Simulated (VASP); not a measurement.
# The (1 0 0) face of GaNi: what the settings do to the work function, part 2 of 2

Wanted: the error that each setting leaves in the work function or ionisation potential of the (1 0 0) face of GaNi. The start is a cell from a database of measured crystal structures.

VASP 6.6.1, plane waves and PAW; the level of theory is named at each step.

So far, highest filled level below the vacuum (eV): step 2 (the base run) 4.45; step 11 (a lower cutoff, ENCUT 270) 4.51; step 12 (a lower cutoff, ENCUT 360) 4.46; step 13 (another smearing width, SIGMA 0.02) 4.46; step 14 (another smearing width, SIGMA 0.4) 4.40.

The database entry behind the starting cell differs from later determinations by our own check (about 0.2 % long), so it need not match the best structure at ambient conditions.

## (16) Another level, functional LDA (continued)

The PAW data sets were made with PBE, though LDA sets exist; this is a small mismatch.

Numbers from this step:

| Item | Value |
| --- | --- |
| electronic cycles | 30 |
| free energy (TOTEN) | -35.59 eV |
| energy at zero smearing | -35.59 eV |
| Fermi energy | 1.065 eV |
| vacuum levels | 5.723, 5.723 eV |
| work functions of the upper and lower face | 4.658, 4.658 eV |
| highest filled level below the vacuum | 4.658 eV |

Force by atom:

| atom | x (eV/Å) | y (eV/Å) | z (eV/Å) | size |
| --- | --- | --- | --- | --- |
| Ga1 | 0.000 | 0.000 | 0.173 | 0.173 |
| Ga2 | 0.000 | 0.000 | -0.037 | 0.037 |
| Ga3 | 0.000 | 0.000 | 0.037 | 0.037 |
| Ga4 | 0.000 | 0.000 | -0.173 | 0.173 |
| Ni5 | 0.000 | 0.000 | 0.135 | 0.135 |
| Ni6 | 0.000 | 0.000 | 0.000 | 0.000 |
| Ni7 | 0.000 | 0.000 | -0.135 | 0.135 |

Against the base run its depth below the vacuum changes by +0.21 eV.

## (17) Another level, functional PBE

This step: PBE, spin-polarised from a ferromagnetic start; plane waves and PAW (Ga_d, Ni_pv) (VASP 6.6.1).

INCAR

```
SYSTEM = Ga4Ni3
PREC = Normal
ENCUT = 450
EDIFF = 1E-06
NELM = 120
ISMEAR = 0
SIGMA = 0.05
LREAL = .FALSE.
ALGO = Normal
GGA = PE
NBANDS = 65
ISPIN = 2
MAGMOM = 0 0 0 0 1 1 1
LMAXMIX = 4
LORBIT = 11
LWAVE = .FALSE.
LCHARG = .FALSE.
KPAR = 4
IDIPOL = 3
LDIPOL = .TRUE.
DIPOL = 0.5 0.5 0.5
LVHAR = .TRUE.
LVACPOTAV = .TRUE.
```

POSCAR

```
Ga4Ni3
1.0
    2.8860000000      0.0000000000      0.0000000000
    0.0000000000      2.8860000000      0.0000000000
    0.0000000000      0.0000000000     23.6580000000
Ga Ni
4 3
Direct
    0.0000000000      0.0000000000      0.3170175000
    0.0000000000      0.0000000000      0.4390058300
    0.0000000000      0.0000000000      0.5609941700
    0.0000000000      0.0000000000      0.6829825000
    0.5000000000      0.5000000000      0.3780116700
    0.5000000000      0.5000000000      0.5000000000
    0.5000000000      0.5000000000      0.6219883300
```

KPOINTS

```
Automatic mesh
0
Gamma
9 9 1
0 0 0
```

The projector-augmented-wave data sets are Ga_d and Ni_pv (PBE family, release 64).

Command:

```
mpirun -np 4 vasp_std
```

Elapsed: 47 s, on 4 MPI ranks of Intel Xeon 6975P-C (Granite Rapids), shared host; peak memory 1.4 GiB.

Against the base run its depth below the vacuum changes by -0.08 eV.

## (18) Another level, functional RPBE

This step: RPBE, spin-polarised from a ferromagnetic start; plane waves and PAW (Ga_d, Ni_pv) (VASP 6.6.1).

INCAR: that of step 17 with these lines changed.

```diff
@@ -9,3 +9,3 @@
 ALGO = Normal
-GGA = PE
+GGA = RP
 NBANDS = 65
```

POSCAR is that of step 17.

KPOINTS is that of step 17.

Command:

```
mpirun -np 4 vasp_std
```

The job ended after 47 s (4 MPI ranks; peak memory 1.4 GiB; 3.1 min of CPU time).

Against the base run its depth below the vacuum changes by -0.21 eV.

## (19) Another level, functional optB88-vdW

This step: optB88-vdW, spin-polarised from a ferromagnetic start; plane waves and PAW (Ga_d, Ni_pv) (VASP 6.6.1).

INCAR: that of step 18 with these lines changed.

```diff
@@ -9,3 +9,8 @@
 ALGO = Normal
-GGA = RP
+GGA = BO
+AGGAC = 0
+LUSE_VDW = .TRUE.
+PARAM1 = 0.1833333333
+PARAM2 = 0.22
+LASPH = .TRUE.
 NBANDS = 65
```

POSCAR is that of step 18.

KPOINTS is that of step 18.

Command:

```
mpirun -np 4 vasp_std
```

It took 6.2 min on 4 MPI ranks; peak memory 2.2 GiB.

The electronic loop did not meet EDIFF within NELM cycles, so this run is left out of the comparison.

## (20) Another level, functional r2SCAN

This step: r2SCAN, spin-polarised from a ferromagnetic start; plane waves and PAW (Ga_d, Ni_pv) (VASP 6.6.1).

INCAR: that of step 19 with these lines changed.

```diff
@@ -9,7 +9,3 @@
 ALGO = Normal
-GGA = BO
-AGGAC = 0
-LUSE_VDW = .TRUE.
-PARAM1 = 0.1833333333
-PARAM2 = 0.22
+METAGGA = R2SCAN
 LASPH = .TRUE.
```

POSCAR is that of step 19.

KPOINTS is that of step 19.

Command:

```
mpirun -np 4 vasp_std
```

Wall time 7.1 min (4 MPI ranks); peak memory 1.4 GiB.

The electronic loop did not meet EDIFF within NELM cycles, so this run is left out of the comparison.

## (21) All runs together

This step: slab, study of settings, base PBEsol; plane waves and PAW (VASP 6.6.1).

Derived from the runs above.

Numbers from this step:

| Quantity | Value |
| --- | --- |
| highest filled level below the vacuum | 4.451 eV |

Energies of other functionals are not comparable and are left out. All runs:

| change from the base run | level below the vacuum (eV) | shift (eV) | energy change (meV/atom) | core seconds |
| --- | --- | --- | --- | --- |
| base | 4.451 | 0 | 0 | 188 |
| mesh 3 x 3 | 4.24 | -0.211 | 105.9 | 48.8 |
| mesh 6 x 6 | 4.335 | -0.115 | 7 | 148 |
| mesh 12 x 12 | 4.38 | -0.071 | 0.5 | 304 |
| vacuum 5 A | - | - | -7.6 | 75.2 |
| vacuum 8 A | - | - | -0.3 | 104 |
| vacuum 24 A | 4.451 | 0 | 0.1 | 304 |
| cutoff 270 eV | 4.505 | 0.054 | 567.1 | 84 |
| cutoff 360 eV | 4.456 | 0.005 | 16.8 | 140 |
| smearing 0.02 eV | 4.463 | 0.012 | 0 | 200 |
| smearing 0.4 eV | 4.401 | -0.05 | -1.1 | 180 |
| LDA | 4.658 | 0.207 | - | 164 |
| PBE | 4.37 | -0.08 | - | 188 |
| RPBE | 4.24 | -0.21 | - | 188 |

## (22) Outcome

```yaml
highest_filled_level_below_the_vacuum: 4.45 eV
```

The base run puts the highest filled level 4.45 eV below the vacuum at the upper face. Among the meshes tried the largest shift is -0.21 eV (mesh 3 x 3, at 0.26 times the cost). The vacuum widths shift it by about 0.01 eV or less. Among the lower cutoffs the largest shift is 0.05 eV (cutoff 270 eV, at 0.45 times the cost). Among the smearing widths the largest shift is -0.05 eV (smearing 0.4 eV, at 0.96 times the cost). With vacuum 5 A and vacuum 8 A no flat vacuum forms, so no level is given there, and the line on vacuum widths holds for the others alone. The densest mesh still moves the level by -0.07 eV, so the base mesh is converged no better than that. The functionals span 0.42 eV, from RPBE to LDA. Where the program printed no vacuum level, the number is read from the planar average about a third of the way across the gap. The program warns that it found no field-free region at its default tolerance, also in runs whose level could not be checked against a flat part of the potential; that adds doubt to those levels. The thickness of the slab was not varied, and the small cell can't reconstruct. Costs come from a shared host, and the base run also writes a finer density of states, so small ratios mean little. All runs hold the atoms as cut and share one family of PAW data sets, so relaxation and each functional's own lattice are left out. LASPH is on in the runs with optB88-vdW and r2SCAN and off in those with LDA, PBE, PBEsol and RPBE, so these rows differ in more than the functional.

[Lines on the potential files, build, host, timing and source positions are cut from VASP's logs without a mark.]

[Logs are printed without paths, hosts, clocks, repeated set-up lines and the standing remarks that a program may print on its own settings, such as how far it seeks lower states.]

[Hosts, paths, dates, database ids (printed as entryN), source tags and the programs' standing remarks are cut or masked in the printed files.]

[Runs that stopped without an error message from VASP are left out.]

[In band tables of VASP the shares of atoms and orbitals are scaled to a sum of 1 inside the atoms' spheres.]
